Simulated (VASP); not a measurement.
# Gap, carriers and strain in AgBr (F-43m), part 3 of 3

Wanted: where the band edges of AgBr lie, how heavy the carriers are and how strain moves the gap. The start is a computed cell from the Materials Project.

VASP 6.6.1, plane waves and PAW; the level of theory is named at each step.

So far, least gap on mesh and path (eV): step 3 (bands on a dense mesh, LDA) 0.812; step 5 (bands with spin-orbit coupling, LDA, spin-orbit coupling) 0.741; step 8 (bands on the mesh of the strain series, LDA) 0.812; step 10 (bands of the strained cell, strain hydrostatic -0.5 %, LDA) 0.796; step 16 (bands of the strained cell, strain along x 0.5 %, LDA) 0.815.

## (19) Bands with HSE06

This step: HSE06; plane waves and PAW (Ag, Br) (VASP 6.6.1).

A quarter of screened exact exchange corrects much of the semilocal gap error; its cost forces a coarser mesh.

INCAR

```
SYSTEM = AgBr
PREC = Accurate
ENCUT = 400
EDIFF = 1E-06
NELM = 100
ISMEAR = 0
SIGMA = 0.02
LREAL = .FALSE.
ALGO = Normal
LHFCALC = .TRUE.
AEXX = 0.25
GGA = PE
HFSCREEN = 0.2
LASPH = .TRUE.
NBANDS = 15
PRECFOCK = Fast
LORBIT = 11
LWAVE = .FALSE.
LCHARG = .FALSE.
KPAR = 4
ISIF = 2
```

POSCAR

```
AgBr
1.0
    0.0000000000      3.1198960000      3.1198960000
    3.1198960000      0.0000000000      3.1198960000
    3.1198960000      3.1198960000      0.0000000000
Ag Br
1 1
Direct
    0.0000000000      0.0000000000      0.0000000000
    0.7500000000      0.7500000000      0.7500000000
```

KPOINTS

```
Automatic mesh
0
Gamma
4 4 4
0 0 0
```

KPOINTS_OPT

```
Line mode
8
Line-mode
Reciprocal
  0.00000000   0.00000000   0.00000000 GAMMA
  0.50000000   0.00000000   0.50000000 X

  0.50000000   0.00000000   0.50000000 X
  0.50000000   0.25000000   0.75000000 W

  0.50000000   0.25000000   0.75000000 W
  0.37500000   0.37500000   0.75000000 K

  0.37500000   0.37500000   0.75000000 K
  0.00000000   0.00000000   0.00000000 GAMMA

  0.00000000   0.00000000   0.00000000 GAMMA
  0.50000000   0.50000000   0.50000000 L

  0.50000000   0.50000000   0.50000000 L
  0.62500000   0.25000000   0.62500000 U

  0.62500000   0.25000000   0.62500000 U
  0.50000000   0.25000000   0.75000000 W

  0.50000000   0.25000000   0.75000000 W
  0.50000000   0.50000000   0.50000000 L

  0.50000000   0.50000000   0.50000000 L
  0.37500000   0.37500000   0.75000000 K

  0.62500000   0.25000000   0.62500000 U
  0.50000000   0.00000000   0.50000000 X
```

PAW data sets: Ag and Br (LDA family, release 64).

The run starts from files that an earlier step left in the folder.

Command:

```bash
> mpirun -np 4 vasp_std
```

Wall time 14 min (4 MPI ranks of AMD EPYC 7R43, shared host); peak memory 0.95 GiB; 55 min of CPU time.

The k-mesh is coarse for exact exchange; levels may shift by about 0.1 eV on a finer one.

Numbers from this step:

```
SCF cycles                        : 7
free energy (TOTEN)               : -6.199 eV
Fermi energy                      : 0.7695 eV
pressure                          : 0.6240 GPa
least gap on mesh and path        : 2.438 eV
least direct gap on mesh and path : 2.438 eV
```

Electronic bands along the path, in eV, zero at the valence-band top; v1 is the highest filled band, c1 the lowest empty one:

| point | v4 | v3 | v2 | v1 | c1 | c2 | c3 | c4 |
| --- | --- | --- | --- | --- | --- | --- | --- | --- |
| Γ | -2.92 | 0.00 | 0.00 | 0.00 | 2.44 | 8.71 | 8.71 | 8.71 |
| 0.43 of the way | -2.88 | -1.01 | -0.62 | -0.62 | 4.13 | 7.32 | 9.58 | 9.58 |
| X | -2.81 | -2.28 | -1.65 | -1.65 | 5.57 | 6.39 | 9.93 | 11.95 |
| 0.43 of the way | -2.78 | -2.46 | -1.77 | -1.52 | 5.98 | 6.57 | 9.76 | 10.57 |
| W | -2.63 | -2.61 | -1.99 | -1.39 | 6.88 | 7.10 | 8.66 | 9.44 |
| 0.43 of the way | -2.70 | -2.64 | -1.88 | -1.36 | 6.62 | 6.96 | 9.01 | 9.72 |
| K | -2.85 | -2.67 | -1.75 | -1.30 | 6.19 | 6.92 | 9.47 | 10.64 |
| 0.57 of the way | -2.89 | -1.37 | -0.74 | -0.26 | 4.21 | 7.81 | 8.78 | 9.25 |
| Γ | -2.92 | 0.00 | 0.00 | 0.00 | 2.44 | 8.71 | 8.71 | 8.71 |
| 0.57 of the way | -2.92 | -1.75 | -0.39 | -0.39 | 4.17 | 7.84 | 9.15 | 9.15 |
| L | -2.88 | -2.79 | -0.66 | -0.66 | 4.72 | 8.31 | 9.08 | 9.08 |
| 0.43 of the way | -2.89 | -2.73 | -1.10 | -0.83 | 5.39 | 7.80 | 8.84 | 9.49 |
| U | -2.85 | -2.67 | -1.75 | -1.30 | 6.19 | 6.92 | 9.47 | 10.64 |
| 0.43 of the way | -2.73 | -2.66 | -1.83 | -1.34 | 6.45 | 6.94 | 9.20 | 9.89 |
| W | -2.63 | -2.61 | -1.99 | -1.39 | 6.88 | 7.10 | 8.66 | 9.44 |
| 0.57 of the way | -2.87 | -2.72 | -1.21 | -0.90 | 5.58 | 7.71 | 8.67 | 9.71 |
| L | -2.88 | -2.79 | -0.66 | -0.66 | 4.72 | 8.31 | 9.08 | 9.08 |
| 0.43 of the way | -2.89 | -2.73 | -1.10 | -0.83 | 5.39 | 7.80 | 8.84 | 9.49 |
| K | -2.85 | -2.67 | -1.75 | -1.30 | 6.19 | 6.92 | 9.47 | 10.64 |
| jump to U | -2.85 | -2.67 | -1.75 | -1.30 | 6.19 | 6.92 | 9.47 | 10.64 |
| 0.57 of the way | -2.81 | -2.41 | -1.69 | -1.58 | 5.76 | 6.49 | 9.84 | 11.50 |
| X | -2.81 | -2.28 | -1.65 | -1.65 | 5.57 | 6.39 | 9.93 | 11.95 |

Of the projections kept (Ag, Br), the largest for each band there; the rest of the weight can lie on other orbitals:

| point | v4 | v3 | v2 | v1 | c1 | c2 | c3 | c4 |
| --- | --- | --- | --- | --- | --- | --- | --- | --- |
| Γ | Ag 1.00 | Br 0.51 | Br 0.51 | Br 0.51 | Ag 0.72 | Ag 0.68 | Ag 0.68 | Ag 0.68 |
| X | Ag 1.00 | Ag 0.83 | Ag 0.58 | Ag 0.58 | Ag 0.71 | Ag 0.72 | Br 0.74 | Ag 0.56 |
| W | Ag 0.99 | Ag 0.90 | Ag 0.54 | Ag 0.68 | Ag 0.63 | Br 0.52 | Ag 0.68 | Br 0.72 |
| K | Ag 0.89 | Ag 0.98 | Ag 0.69 | Ag 0.56 | Ag 0.72 | Ag 0.57 | Br 0.70 | Ag 0.51 |
| Γ | Ag 1.00 | Br 0.51 | Br 0.51 | Br 0.51 | Ag 0.72 | Ag 0.68 | Ag 0.68 | Ag 0.68 |
| L | Ag 1.00 | Ag 0.99 | Ag 0.51 | Ag 0.51 | Ag 0.75 | Br 0.71 | Ag 0.64 | Ag 0.64 |

At this level the gap is 2.44 eV.

## (20) Results

```json
{
 "gap, LDA": "0.812 eV",
 "gap with spin-orbit coupling": "0.741 eV",
 "gap, HSE06 without spin-orbit coupling": "2.44 eV",
 "electron masses, over the table's valid entries, with spin-orbit coupling": "0.16 to 0.16 electron masses",
 "hole masses, over the table's valid entries, with spin-orbit coupling": "1.0 to 1.1 electron masses",
 "mean electronic dielectric constant (mesh untested; at a direct gap this small it can come out too large)": "5.01"
}
```

In this F-43m structure the LDA gap is 0.81 eV and direct. Spin-orbit coupling changes the gap by -71 meV on the same mesh. HSE06, on a coarser mesh, gives 2.44 eV, 1.63 eV more. The masses of the two step lengths differ by up to 16 %; the spread may come from bands that bend away from a parabola or from noise in the tiny energy differences of the short step. The strain series leaves spin-orbit coupling out, which changes how the degenerate or nearly degenerate top splits under uniaxial strain, so those slopes would differ with it. Stretching all axes by 0.5 % moves the gap by +16 meV. Where a small direct gap sets a mass, a semilocal functional that makes the gap too small makes the mass too light; phonons, excitons and temperature are left out.

[Lines on the potential files, build, host, timing and source positions are cut from VASP's logs without a mark.]

[Logs are printed without paths, hosts, clocks, repeated set-up lines and the standing remarks that a program may print on its own settings, such as how far it seeks lower states.]

[Hosts, paths, dates, database ids (printed as entryN), source tags and the programs' standing remarks are cut or masked in the printed files.]

[In band tables of VASP the shares of atoms and orbitals are scaled to a sum of 1 inside the atoms' spheres.]

[Gaps and slopes under strain along one axis are those of the sampled path and mesh points; where strain splits equal valleys, another of them can be the edge.]
